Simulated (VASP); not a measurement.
# TiZn3 (Pm-3m) in VASP: notebook

Runs on TiZn3. Level: r2SCAN. Tasks: single point.

Everything below comes from runs of VASP 6.6.1. Logs are shortened: lines on timing, memory, paths and dates and some standing lists are left out, and cuts for length are marked.

### 1 The cell of the first run

The structure is cubic, space group Pm-3m (No. 221). Conventional cell: a = 3.443 Å, b = 3.443 Å, c = 3.443 Å, α = 90.00°, β = 90.00°, γ = 90.00°. Within 3.2 Å of Ti (site symmetry m-3m) lie 12 Zn at 2.43 Å. Zn (site symmetry 4/mmm) has 4 Ti at 2.43 Å and 8 Zn at 2.43 Å within 3.2 Å.

### 2 Single point, r2SCAN

File POSCAR:

```
TiZn3
1.0
    3.4429360061      0.0000000000      0.0000000000
    0.0000000000      3.4429360061      0.0000000000
    0.0000000000      0.0000000000      3.4429360061
Ti Zn
1 3
Direct
    0.0000000000      0.0000000000      0.0000000000
    0.0000000000      0.5000000000      0.5000000000
    0.5000000000      0.0000000000      0.5000000000
    0.5000000000      0.5000000000      0.0000000000
```

File INCAR.step1:

```
SYSTEM = TiZn3
PREC     = Accurate       ! precision mode
ENCUT    = 520            ! plane-wave cutoff, eV
ISMEAR   = 0              ! smearing method
SIGMA    = 0.1            ! smearing width, eV
LREAL    = .False.        ! projectors in reciprocal space
LASPH    = .True.         ! aspherical terms in the spheres
NELM     = 80             ! most SCF steps
NBANDS   = 32             ! bands
GGA      = PE             ! functional
ALGO     = Normal         ! electronic algorithm
EDIFF    = 1E-4           ! SCF threshold, eV
LWAVE    = .True.         ! write WAVECAR
LCHARG   = .False.        ! write CHGCAR
```

File INCAR.step2:

```
SYSTEM = TiZn3
PREC     = Accurate       ! precision mode
ENCUT    = 520            ! plane-wave cutoff, eV
EDIFF    = 1E-6           ! SCF threshold, eV
ISMEAR   = 0              ! smearing method
SIGMA    = 0.1            ! smearing width, eV
LREAL    = .False.        ! projectors in reciprocal space
LASPH    = .True.         ! aspherical terms in the spheres
NELM     = 80             ! most SCF steps
ALGO     = Normal         ! electronic algorithm
ISIF     = 2              ! what is computed and relaxed
LWAVE    = .False.        ! write WAVECAR
LCHARG   = .True.         ! write CHGCAR
METAGGA  = R2SCAN         ! meta-GGA
LMIXTAU  = .True.       
LELF     = .True.         ! ELF
LVHAR    = .True.       
NBANDS   = 32             ! bands
ISTART   = 1
```

File KPOINTS:

```
regular mesh
0
Gamma
  12 12 12
  0 0 0
```

Potentials or basis: VASP PAW PBE potentials, release 64 (Ti_sv, Zn).

Started as:

```bash
cat potpaw_PBE.64/Ti_sv/POTCAR potpaw_PBE.64/Zn/POTCAR > POTCAR
cp INCAR.step1 INCAR
mpirun -np 1 vasp_std > vasp.out
cp INCAR.step2 INCAR
mpirun -np 1 vasp_std > vasp.out
```

OUTCAR:

```text
SYSTEM = TiZn3
   PREC = Accurate
   ENCUT = 520
   EDIFF = 1E-6
   ISMEAR = 0
   LREAL = .False.
   LASPH = .True.
   NELM = 80
   ISIF = 2
   METAGGA = R2SCAN
   ISTART = 1

 ion  position               nearest neighbor table
   1  0.000  0.000  0.000-   2 2.43   3 2.43   4 2.43   2 2.43   3 2.43   2 2.43   4 2.43   2 2.43
                             3 2.43   4 2.43   3 2.43   4 2.43
   2  0.000  0.500  0.500-   1 2.43   3 2.43   4 2.43   1 2.43   4 2.43   1 2.43   3 2.43   1 2.43
                             3 2.43   4 2.43   4 2.43   3 2.43
   3  0.500  0.000  0.500-   1 2.43   2 2.43   4 2.43   1 2.43   4 2.43   2 2.43   4 2.43   4 2.43
                             1 2.43   2 2.43   1 2.43   2 2.43
   4  0.500  0.500  0.000-   1 2.43   2 2.43   3 2.43   2 2.43   3 2.43   1 2.43   3 2.43   3 2.43
                             1 2.43   2 2.43   2 2.43   1 2.43

  LATTYP: Found a simple cubic cell.
 ALAT       =     3.4429360061

  Lattice vectors:

 A1 = (   3.4429360061,   0.0000000000,   0.0000000000)
 A2 = (   0.0000000000,   3.4429360061,   0.0000000000)
 A3 = (   0.0000000000,   0.0000000000,   3.4429360061)

Analysis of symmetry for initial positions (statically):
=====================================================================
 Subroutine PRICEL returns:
 Original cell was already a primitive cell.

 Routine SETGRP: Setting up the symmetry group for a
 simple cubic supercell.

 Subroutine GETGRP returns: Found 48 space group operations
 (whereof 48 operations were pure point group operations)
 out of a pool of 48 trial point group operations.

The static configuration has the point symmetry O_h .

Analysis of symmetry for dynamics (positions and initial velocities):
=====================================================================
 Subroutine PRICEL returns:
 Original cell was already a primitive cell.

 Routine SETGRP: Setting up the symmetry group for a
 simple cubic supercell.

 Subroutine GETGRP returns: Found 48 space group operations
 (whereof 48 operations were pure point group operations)
 out of a pool of 48 trial point group operations.

The dynamic configuration has the point symmetry O_h .

 Subroutine INISYM returns: Found 48 space group operations
 (whereof 48 operations are pure point group operations),
 and found     1 'primitive' translations

----------------------------------------------------------------------------------------

                                     Primitive cell

  volume of cell :      40.8119

  direct lattice vectors                    reciprocal lattice vectors
     3.442936006  0.000000000  0.000000000     0.290449778  0.000000000  0.000000000
     0.000000000  3.442936006  0.000000000     0.000000000  0.290449778  0.000000000
     0.000000000  0.000000000  3.442936006     0.000000000  0.000000000  0.290449778

  length of vectors
     3.442936006  3.442936006  3.442936006     0.290449778  0.290449778  0.290449778

  position of ions in fractional coordinates (direct lattice)
     0.000000000  0.000000000  0.000000000
     0.000000000  0.500000000  0.500000000
     0.500000000  0.000000000  0.500000000
     0.500000000  0.500000000  0.000000000

  ion indices of the primitive-cell ions
   primitive index   ion index
                 1           1
                 2           2
                 3           3
                 4           4

----------------------------------------------------------------------------------------

 KPOINTS: regular mesh

Automatic generation of k-mesh.
 Grid dimensions read from file:
 generate k-points for:   12   12   12

 Generating k-lattice:

  Cartesian coordinates                     Fractional coordinates (reciprocal lattice)
     0.024204148  0.000000000  0.000000000     0.083333333  0.000000000  0.000000000
     0.000000000  0.024204148  0.000000000     0.000000000  0.083333333  0.000000000
     0.000000000  0.000000000  0.024204148     0.000000000  0.000000000  0.083333333

  Length of vectors
     0.024204148  0.024204148  0.024204148

  Shift w.r.t. Gamma in fractional coordinates (k-lattice)
     0.000000000  0.000000000  0.000000000

 Subroutine IBZKPT returns following result:
 ===========================================

 Found     84 irreducible k-points:

 Following reciprocal coordinates:
            Coordinates               Weight
  0.000000  0.000000  0.000000      1.000000
  0.083333  0.000000  0.000000      6.000000
  0.166667  0.000000  0.000000      6.000000
  0.250000  0.000000  0.000000      6.000000
  0.333333  0.000000  0.000000      6.000000
  0.416667  0.000000  0.000000      6.000000
[... 16 lines left out ...]
  0.333333  0.333333  0.000000     12.000000
  0.416667  0.333333  0.000000     24.000000
 [... further k-points ...]
   k-points           NKPTS =     84   k-points in BZ     NKDIM =     84   number of bands    NBANDS=     32
   number of dos      NEDOS =    301   number of ions     NIONS =      4
   total plane-waves  NPLWV =  21952
   dimension x,y,z NGX =    28 NGY =   28 NGZ =   28
   dimension x,y,z NGXF=    56 NGYF=   56 NGZF=   56
   ions per type =               1   3
   NGX,Y,Z   is equivalent  to a cutoff of  13.52, 13.52, 13.52 a.u.
   NGXF,Y,Z  is equivalent  to a cutoff of  27.04, 27.04, 27.04 a.u.
 SYSTEM =  TiZn3
   PREC   = accura    normal or accurate (medium, high low for compatibility)
   ISTART =      1    job   : 0-new  1-cont  2-samecut
   ICHARG =      0    charge: 1-file 2-atom 10-const
   ISPIN  =      1    spin polarized calculation?
   LNONCOLLINEAR =      F non collinear calculations
   LSORBIT =      F    spin-orbit coupling
   LASPH  =      T    aspherical Exc in radial PAW
   ENCUT  =  520.0 eV  38.22 Ry    6.18 a.u.   6.40  6.40  6.40*2*pi/ulx,y,z
   NELM   =     80;   NELMIN=  2; NELMDL=  0     # of ELM steps
   EDIFF  = 0.1E-05   stopping-criterion for ELM
   LREAL  =      F    real-space projection
   EDIFFG = 0.1E-04   stopping-criterion for IOM
   NSW    =      0    number of steps for IOM
   IBRION =     -1    ionic relax: 0-MD 1-quasi-New 2-CG
   NFREE  =      0    steps in history (QN), initial steepest desc. (CG)
   ISIF   =      2    stress and relaxation
   ISYM   =      2    0-nonsym 1-usesym 2-fastsym
   POTIM  = 0.5000    time-step for ionic-motion
   TEBEG  =    0.0;   TEEND  =   0.0 temperature during run
   PSTRESS=    0.0 pullay stress
   NELECT =      48.0000    total number of electrons
   NUPDOWN=      -1.0000    fix difference up-down
   EMIN   =  10.00;   EMAX   =-10.00  energy-range for DOS
   EFERMI =   0.00;   METHOD = LEGACY
   ISMEAR =     0;   SIGMA  =   0.10  broadening in eV -4-tet -1-fermi 0-gaus
   EFERMI_NEDOS =   21; number of points for ismear=-14 and -15
   IALGO  =     38    algorithm
   IMIX   =      4    mixing-type and parameters
     AMIX     =   0.40;   BMIX     =  1.00
     AMIX_MAG =   1.60;   BMIX_MAG =  1.00
  volume/ion in A,a.u.               =      10.20        68.85
  Fermi-wavevector in a.u.,A,eV,Ry     =   1.728063  3.265566 40.629751  2.986202
  Thomas-Fermi vector in A             =   2.803068
   LORBIT       =      0    0 simple, 1 ext, 2 COOP (PROOUT), +10 PAW based schemes
   METAGGA = R2SCAN    functional components
   LHFCALC =     F    Hartree Fock is set to
   AEXX    =    0.0000 exact exchange contribution
   IVDW    =     0    specifies the selected vdW correction
   LEPSILON=     F    determine dielectric tensor
   LRPA    =     F    only Hartree local field effects (RPA)
 non-spin polarized calculation
 Gauss-broadening in eV      SIGMA  =   0.10
  energy-cutoff  :      520.00
  volume of cell :       40.81
 maximum number of plane-waves:      1120
 NGX is ok and might be reduce to    28
   NGX = 13   NGY = 13   NGZ = 13

 number of electron      47.9999979 magnetization

 Free energy of the ion-electron system (eV)
  ---------------------------------------------------
  ext. energy  EPLUGINS =         0.00000000
  ---------------------------------------------------
  free energy    TOTEN  =       -36.86672582 eV

  energy without entropy =      -36.85501476  energy(sigma->0) =      -36.86087029

 E-fermi :   7.8041     XC(G=0): -15.3429

 val. band max:        7.7952573146   @ k =   0.5000   0.5000   0.1667
 cond. band min:       7.8061718510   @ k =   0.1667   0.1667   0.0000
 fundamental gap:      0.0109145364
 Fermi energy:         7.8041408233

 k-point     1 :       0.0000    0.0000    0.0000
  band No.  band energies     occupation
      1     -50.3160      2.00000
      2     -25.6686      2.00000
      3     -25.6686      2.00000
      4     -25.6686      2.00000
      5      -4.6119      2.00000
      6      -1.9047      2.00000
[... 24 lines left out ...]
     31      17.5778      0.00000
     32      19.4169      0.00000

 k-point     2 :       0.0833    0.0000    0.0000
  band No.  band energies     occupation
      1     -50.3155      2.00000
      2     -25.6776      2.00000
      3     -25.6687      2.00000
      4     -25.6687      2.00000
      5      -4.5107      2.00000
      6      -1.8718      2.00000
[... 24 lines left out ...]
     31      17.8137      0.00000
     32      19.4225      0.00000

 k-point     3 :       0.1667    0.0000    0.0000
  band No.  band energies     occupation
      1     -50.3139      2.00000
      2     -25.7019      2.00000
      3     -25.6687      2.00000
      4     -25.6687      2.00000
      5      -4.2135      2.00000
      6      -1.7777      2.00000
[... 24 lines left out ...]
     31      18.8267      0.00000
     32      19.2230      0.00000

 k-point     4 :       0.2500    0.0000    0.0000
  band No.  band energies     occupation
      1     -50.3117      2.00000
      2     -25.7350      2.00000
      3     -25.6688      2.00000
      4     -25.6688      2.00000
      5      -3.7421      2.00000
      6      -1.6349      2.00000
[... 24 lines left out ...]
     31      18.4788      0.00000
     32      18.4788      0.00000

 k-point     5 :       0.3333    0.0000    0.0000
  band No.  band energies     occupation
      1     -50.3095      2.00000
      2     -25.7678      2.00000
      3     -25.6688      2.00000
      4     -25.6688      2.00000
      5      -3.1498      2.00000
      6      -1.4730      2.00000
[... 584 lines left out ...]
     31      17.1464      0.00000
     32      19.0034      0.00000

 k-point    22 :       0.5000    0.2500    0.0000
  band No.  band energies     occupation
      1     -50.3039      2.00000
      2     -25.7888      2.00000
      3     -25.7234      2.00000
      4     -25.6685      2.00000
      5      -1.8018      2.00000
      6      -1.2016      2.00000
[... 24 lines left out ...]
     31      16.4441      0.00000
     32      19.0254      0.00000

 k-point    23 :       0.3333    0.3333    0.0000
  band No.  band energies     occupation
      1     -50.3040      2.00000
      2     -25.7590      2.00000
      3     -25.7504      2.00000
      4     -25.6685      2.00000
      5      -2.0616      2.00000
      6      -1.2140      2.00000
[... 24 lines left out ...]
     31      18.5567      0.00000
     32      18.5723      0.00000

 k-point    24 :       0.4167    0.3333    0.0000
  band No.  band energies     occupation
      1     -50.3026      2.00000
      2     -25.7757      2.00000
      3     -25.7513      2.00000
      4     -25.6684      2.00000
      5      -1.6813      2.00000
      6      -1.1506      2.00000
[... 24 lines left out ...]
     31      18.0176      0.00000
     32      18.4343      0.00000

 [... further k-points ...]

------------------------ aborting loop because EDIFF is reached ----------------------------------------

  FORCE on cell =-STRESS in cart. coord.  units (eV):
  Direction    XX          YY          ZZ          XY          YZ          ZX
  --------------------------------------------------------------------------------------
  -------------------------------------------------------------------------------------
  Total       23.4804058     23.4804058     23.4804058      0.0000000      0.0000000     -0.0000000
  in kB      921.7843478    921.7843478    921.7843478      0.0000000      0.0000000     -0.0000000
  external PRESSURE =     921.7843478 kB  Pullay stress =       0.0000000 kB

 VOLUME and BASIS-vectors are now :
 -----------------------------------------------------------------------------
  energy-cutoff  :      520.00
  volume of cell :       40.81
      direct lattice vectors                 reciprocal lattice vectors
     3.442936006  0.000000000  0.000000000     0.290449778  0.000000000  0.000000000
     0.000000000  3.442936006  0.000000000     0.000000000  0.290449778  0.000000000
     0.000000000  0.000000000  3.442936006     0.000000000  0.000000000  0.290449778

 POSITION                                       TOTAL-FORCE (eV/Angst)
 -----------------------------------------------------------------------------------
      0.00000      0.00000      0.00000         0.000000      0.000000      0.000000
      0.00000      1.72147      1.72147         0.000000      0.000000      0.000000
      1.72147      0.00000      1.72147         0.000000      0.000000      0.000000
      1.72147      1.72147      0.00000         0.000000      0.000000      0.000000
 -----------------------------------------------------------------------------------
    total drift:                                0.000000      0.000000      0.000000

  FREE ENERGIE OF THE ION-ELECTRON SYSTEM (eV)
  ---------------------------------------------------
  free  energy   TOTEN  =       -36.8667258189 eV

  energy  without entropy=      -36.8550147552  energy(sigma->0) =      -36.86087029
```

Wall time 3.6 min (1 thread of Intel Xeon 6975P-C (Granite Rapids), shared host); peak memory 0.23 GiB.

What came out:

* Free energy: -36.8667 eV
* Pressure: 92.2 GPa
* Band gap on the k mesh: zero (bands 24 and 25 overlap by 2.84 eV)

Caveat: the cell stands under pressure; the PAW data sets were made with another functional, which shifts forces and pressure a little.

(Continued in part 2 of 2.)
